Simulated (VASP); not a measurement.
# CaSnF4 (F-43m) in VASP: single point with PBE

Aim: the single point of CaSnF4 with PBE.

All numbers are computed with VASP 6.6.1; they aren't measurements. Logs are shortened: lines on timing, memory, paths and dates and some standing lists are left out, and cuts for length are marked.

## (1) The cell of the first run

Symmetry: F-43m, No. 216, cubic system. The conventional cell has a = 6.904 Å, b = 6.904 Å, c = 6.904 Å, α = 90.00°, β = 90.00°, γ = 90.00°. Within 3.8 Å of Ca (site symmetry -43m) lie 12 F at 2.86 Å and 4 Sn at 2.99 Å. Sn (site symmetry -43m) has 12 F at 2.86 Å and 4 Ca at 2.99 Å within 3.8 Å. Within 3.2 Å of F (site symmetry 3m) lie 6 F at 2.44 Å and 3 Ca at 2.86 Å and 3 Sn at 2.86 Å.

## (2) Single point, PBE

Input file POSCAR:

```
CaSnF4
1.0
    0.0000000000      3.4521887339      3.4521887339
    3.4521887339      0.0000000000      3.4521887339
    3.4521887339      3.4521887339      0.0000000000
Ca Sn F
1 1 4
Direct
    0.0000000000      0.0000000000      0.0000000000
    0.7500000000      0.7500000000      0.7500000000
    0.3749175426      0.8752473723      0.3749175426
    0.3749175426      0.3749175426      0.8752473723
    0.8752473723      0.3749175426      0.3749175426
    0.3749175426      0.3749175426      0.3749175426
```

Input file INCAR.step1:

```
ALGO = Normal
EDIFF = 1E-6
ENCUT = 520
GGA = PE
ISIF = 2
ISMEAR = 0
LASPH = T
LCHARG = T
LREAL = F
LWAVE = F
NBANDS = 35
NELM = 100
PREC = Accurate
SIGMA = 0.02
```

Input file KPOINTS.step1:

```
k-points
0
Gamma
  8 8 8
```

Input file INCAR.step2:

```
ALGO = Normal
EDIFF = 1E-6
ENCUT = 520
GGA = PE
ICHARG = 11
ISIF = 2
ISMEAR = -5
LASPH = T
LCHARG = F
LORBIT = 10
LREAL = F
LWAVE = F
NBANDS = 35
NEDOS = 2001
NELM = 100
PREC = Accurate
SIGMA = 0.02
```

Input file KPOINTS.step2:

```
k-points
0
Gamma
  12 12 12
```

Potentials or basis: VASP PAW PBE potentials, release 64 (Ca_sv, Sn_d, F).

Launch:

```bash
> cat potpaw_PBE.64/Ca_sv/POTCAR potpaw_PBE.64/Sn_d/POTCAR potpaw_PBE.64/F/POTCAR > POTCAR
> cp INCAR.step1 INCAR
> cp KPOINTS.step1 KPOINTS
> mpirun -np 1 vasp_std > vasp.out
> cp INCAR.step2 INCAR
> cp KPOINTS.step2 KPOINTS
> mpirun -np 1 vasp_std > vasp.out
```

OUTCAR:

```text
EDIFF = 1E-6
   ENCUT = 520
   GGA = PE
   ICHARG = 11
   ISIF = 2
   ISMEAR = -5
   LASPH = T
   LORBIT = 10
   LREAL = F
   NELM = 100
   PREC = Accurate

 ion  position               nearest neighbor table
   1  0.000  0.000  0.000-   2 2.99   2 2.99   2 2.99   2 2.99
   2  0.750  0.750  0.750-   1 2.99   1 2.99   1 2.99   1 2.99
   3  0.375  0.875  0.375-
   4  0.375  0.375  0.875-
   5  0.875  0.375  0.375-
   6  0.375  0.375  0.375-

  LATTYP: Found a face centered cubic cell.
 ALAT       =     6.9043774678

  Lattice vectors:

 A1 = (   0.0000000000,   3.4521887339,   3.4521887339)
 A2 = (   3.4521887339,   0.0000000000,   3.4521887339)
 A3 = (   3.4521887339,   3.4521887339,   0.0000000000)

Analysis of symmetry for initial positions (statically):
=====================================================================
 Subroutine PRICEL returns:
 Original cell was already a primitive cell.

 Routine SETGRP: Setting up the symmetry group for a
 face centered cubic supercell.

 Subroutine GETGRP returns: Found 24 space group operations
 (whereof 24 operations were pure point group operations)
 out of a pool of 48 trial point group operations.

The static configuration has the point symmetry T_d .

Analysis of symmetry for dynamics (positions and initial velocities):
=====================================================================
 Subroutine PRICEL returns:
 Original cell was already a primitive cell.

 Routine SETGRP: Setting up the symmetry group for a
 face centered cubic supercell.

 Subroutine GETGRP returns: Found 24 space group operations
 (whereof 24 operations were pure point group operations)
 out of a pool of 48 trial point group operations.

The dynamic configuration has the point symmetry T_d .

 Subroutine INISYM returns: Found 24 space group operations
 (whereof 24 operations are pure point group operations),
 and found     1 'primitive' translations

----------------------------------------------------------------------------------------

                                     Primitive cell

  volume of cell :      82.2837

  direct lattice vectors                    reciprocal lattice vectors
     0.000000000  3.452188734  3.452188734    -0.144835650  0.144835650  0.144835650
     3.452188734  0.000000000  3.452188734     0.144835650 -0.144835650  0.144835650
     3.452188734  3.452188734  0.000000000     0.144835650  0.144835650 -0.144835650

  length of vectors
     4.882132127  4.882132127  4.882132127     0.250862705  0.250862705  0.250862705

  position of ions in fractional coordinates (direct lattice)
     0.000000000  0.000000000  0.000000000
     0.750000000  0.750000000  0.750000000
     0.374917543  0.875247372  0.374917543
     0.374917543  0.374917543  0.875247372
     0.875247372  0.374917543  0.374917543
     0.374917543  0.374917543  0.374917543

  ion indices of the primitive-cell ions
   primitive index   ion index
                 1           1
                 2           2
                 3           3
                 4           4
                 5           5
                 6           6

----------------------------------------------------------------------------------------

 KPOINTS: k-points

Automatic generation of k-mesh.
 Grid dimensions read from file:
 generate k-points for:   12   12   12

 Generating k-lattice:

  Cartesian coordinates                     Fractional coordinates (reciprocal lattice)
    -0.012069638  0.012069638  0.012069638     0.083333333  0.000000000  0.000000000
     0.012069638 -0.012069638  0.012069638     0.000000000  0.083333333  0.000000000
     0.012069638  0.012069638 -0.012069638     0.000000000  0.000000000  0.083333333

  Length of vectors
     0.020905225  0.020905225  0.020905225

  Shift w.r.t. Gamma in fractional coordinates (k-lattice)
     0.000000000  0.000000000  0.000000000

 TETIRR: Found    247 inequivalent tetrahedra from    10368

 Subroutine IBZKPT returns following result:
 ===========================================

 Found     72 irreducible k-points:

 Following reciprocal coordinates:
            Coordinates               Weight
  0.000000  0.000000  0.000000      1.000000
  0.083333  0.000000  0.000000      8.000000
  0.166667  0.000000  0.000000      8.000000
  0.250000  0.000000  0.000000      8.000000
  0.333333  0.000000  0.000000      8.000000
  0.416667  0.000000  0.000000      8.000000
[... 16 lines left out ...]
  0.500000  0.166667  0.000000     24.000000
 -0.416667  0.166667  0.000000     24.000000
 [... further k-points ...]
   k-points           NKPTS =     72   k-points in BZ     NKDIM =     72   number of bands    NBANDS=     35
   number of dos      NEDOS =   2001   number of ions     NIONS =      6
   total plane-waves  NPLWV =  46656
   dimension x,y,z NGX =    36 NGY =   36 NGZ =   36
   dimension x,y,z NGXF=    72 NGYF=   72 NGZF=   72
   ions per type =               1   1   4
   NGX,Y,Z   is equivalent  to a cutoff of  12.26, 12.26, 12.26 a.u.
   NGXF,Y,Z  is equivalent  to a cutoff of  24.52, 24.52, 24.52 a.u.
 SYSTEM =  unknown system
   PREC   = accura    normal or accurate (medium, high low for compatibility)
   ISTART =      0    job   : 0-new  1-cont  2-samecut
   ICHARG =     11    charge: 1-file 2-atom 10-const
   ISPIN  =      1    spin polarized calculation?
   LNONCOLLINEAR =      F non collinear calculations
   LSORBIT =      F    spin-orbit coupling
   LASPH  =      T    aspherical Exc in radial PAW
   ENCUT  =  520.0 eV  38.22 Ry    6.18 a.u.   9.08  9.08  9.08*2*pi/ulx,y,z
   NELM   =    100;   NELMIN=  2; NELMDL=  0     # of ELM steps
   EDIFF  = 0.1E-05   stopping-criterion for ELM
   LREAL  =      F    real-space projection
   EDIFFG = 0.1E-04   stopping-criterion for IOM
   NSW    =      0    number of steps for IOM
   IBRION =     -1    ionic relax: 0-MD 1-quasi-New 2-CG
   NFREE  =      0    steps in history (QN), initial steepest desc. (CG)
   ISIF   =      2    stress and relaxation
   ISYM   =      2    0-nonsym 1-usesym 2-fastsym
   POTIM  = 0.5000    time-step for ionic-motion
   TEBEG  =    0.0;   TEEND  =   0.0 temperature during run
   PSTRESS=    0.0 pullay stress
   NELECT =      52.0000    total number of electrons
   NUPDOWN=      -1.0000    fix difference up-down
   EMIN   =  10.00;   EMAX   =-10.00  energy-range for DOS
   EFERMI =   0.00;   METHOD = LEGACY
   ISMEAR =    -5;   SIGMA  =   0.02  broadening in eV -4-tet -1-fermi 0-gaus
   EFERMI_NEDOS =   21; number of points for ismear=-14 and -15
   IALGO  =     38    algorithm
   IMIX   =      4    mixing-type and parameters
     AMIX     =   0.40;   BMIX     =  1.00
     AMIX_MAG =   1.60;   BMIX_MAG =  1.00
  volume/ion in A,a.u.               =      13.71        92.55
  Fermi-wavevector in a.u.,A,eV,Ry     =   1.404876  2.654831 26.853511  1.973677
  Thomas-Fermi vector in A             =   2.527394
   LORBIT       =     10    0 simple, 1 ext, 2 COOP (PROOUT), +10 PAW based schemes
   GGA     = PE    functional components
   LHFCALC =     F    Hartree Fock is set to
   AEXX    =    0.0000 exact exchange contribution
   IVDW    =     0    specifies the selected vdW correction
   LEPSILON=     F    determine dielectric tensor
   LRPA    =     F    only Hartree local field effects (RPA)
 non-spin polarized calculation
 Fermi weights with tetrahedron method with Bloechl corrections
  energy-cutoff  :      520.00
  volume of cell :       82.28
 maximum number of plane-waves:      2252

 number of electron      51.9999971 magnetization

 Free energy of the ion-electron system (eV)
  ---------------------------------------------------
  ext. energy  EPLUGINS =         0.00000000
  ---------------------------------------------------
  free energy    TOTEN  =       -22.65822147 eV

  energy without entropy =      -22.65822147  energy(sigma->0) =      -22.65822147

 E-fermi :   3.5818     XC(G=0): -10.4306

 val. band max:        3.5623093253   @ k =   0.0000   0.0000   0.0000
 cond. band min:       4.5334808316   @ k =   0.2500   0.0000   0.0000
 fundamental gap:      0.9711715064
 Fermi energy:         3.5817789116

 k-point     1 :       0.0000    0.0000    0.0000
  band No.  band energies     occupation
      1     -37.7216      2.00000
      2     -18.9631      2.00000
      3     -18.9631      2.00000
      4     -18.9631      2.00000
      5     -18.7282      2.00000
      6     -18.7282      2.00000
[... 27 lines left out ...]
     34       9.8626      0.00000
     35      11.7508      0.00000

 k-point     2 :       0.0833    0.0000    0.0000
  band No.  band energies     occupation
      1     -37.7215      2.00000
      2     -18.9623      2.00000
      3     -18.9611      2.00000
      4     -18.9611      2.00000
      5     -18.7290      2.00000
      6     -18.7290      2.00000
[... 27 lines left out ...]
     34       9.8536      0.00000
     35      11.9891      0.00000

 k-point     3 :       0.1667    0.0000    0.0000
  band No.  band energies     occupation
      1     -37.7214      2.00000
      2     -18.9575      2.00000
      3     -18.9556      2.00000
      4     -18.9556      2.00000
      5     -18.7311      2.00000
      6     -18.7311      2.00000
[... 27 lines left out ...]
     34       9.8282      0.00000
     35      12.3988      0.00000
[... 723 lines left out ...]
 k-point    23 :       0.5000    0.1667    0.0000
  band No.  band energies     occupation
      1     -37.7206      2.00000
      2     -18.9395      2.00000
      3     -18.9275      2.00000
      4     -18.8421      2.00000
      5     -18.7548      2.00000
      6     -18.7340      2.00000
[... 27 lines left out ...]
     34       9.5770      0.00000
     35      12.2191      0.00000

 k-point    24 :      -0.4167    0.1667    0.0000
  band No.  band energies     occupation
      1     -37.7206      2.00000
      2     -18.9398      2.00000
      3     -18.9274      2.00000
      4     -18.8247      2.00000
      5     -18.7637      2.00000
      6     -18.7370      2.00000
[... 27 lines left out ...]
     34       9.5772      0.00000
     35      12.1707      0.00000

 [... further k-points ...]

------------------------ aborting loop because EDIFF is reached ----------------------------------------

  FORCE on cell =-STRESS in cart. coord.  units (eV):
  Direction    XX          YY          ZZ          XY          YZ          ZX
  --------------------------------------------------------------------------------------
  -------------------------------------------------------------------------------------
  Total       -0.1040790     -0.1040790     -0.1040790      0.0000000      0.0000000     -0.0000000
  in kB       -2.0265630     -2.0265630     -2.0265630      0.0000000      0.0000000     -0.0000000
  external PRESSURE =      -2.0265630 kB  Pullay stress =       0.0000000 kB

 VOLUME and BASIS-vectors are now :
 -----------------------------------------------------------------------------
  energy-cutoff  :      520.00
  volume of cell :       82.28
      direct lattice vectors                 reciprocal lattice vectors
     0.000000000  3.452188734  3.452188734    -0.144835650  0.144835650  0.144835650
     3.452188734  0.000000000  3.452188734     0.144835650 -0.144835650  0.144835650
     3.452188734  3.452188734  0.000000000     0.144835650  0.144835650 -0.144835650

 POSITION                                       TOTAL-FORCE (eV/Angst)
 -----------------------------------------------------------------------------------
      0.00000      0.00000      0.00000         0.000000      0.000000      0.000000
      5.17828      5.17828      5.17828         0.000000      0.000000      0.000000
      4.31581      2.58857      4.31581         0.001572     -0.001572      0.001572
      4.31581      4.31581      2.58857         0.001572      0.001572     -0.001572
      2.58857      4.31581      4.31581        -0.001572      0.001572      0.001572
      2.58857      2.58857      2.58857        -0.001572     -0.001572     -0.001572
 -----------------------------------------------------------------------------------
    total drift:                               -0.008593     -0.008593     -0.008593

  FREE ENERGIE OF THE ION-ELECTRON SYSTEM (eV)
  ---------------------------------------------------
  free  energy   TOTEN  =       -22.6582214696 eV

  energy  without entropy=      -22.6582214696  energy(sigma->0) =      -22.65822147

 total charge

# of ion       s       p       d       tot
------------------------------------------
    1        2.015   5.836   0.178   8.030
    2        1.442   0.438   9.971  11.851
    3        1.747   4.273   0.000   6.020
    4        1.747   4.273   0.000   6.020
    5        1.747   4.273   0.000   6.020
    6        1.747   4.273   0.000   6.020
--------------------------------------------------
tot         10.445  23.366  10.149  43.960
```

Run time: 3.1 min. Hardware: 1 thread of Intel Xeon Platinum 8259CL at 2.50GHz (Skylake/Cascade Lake), shared host; peak memory 0.32 GiB.

What came out:

```yaml
Valence_electrons_inside_the_program's_atomic_spheres: Ca 8.03; Sn 11.85; F 6.02
```

Caveat: spin-orbit coupling is left out, which moves the levels of the heavy elements.
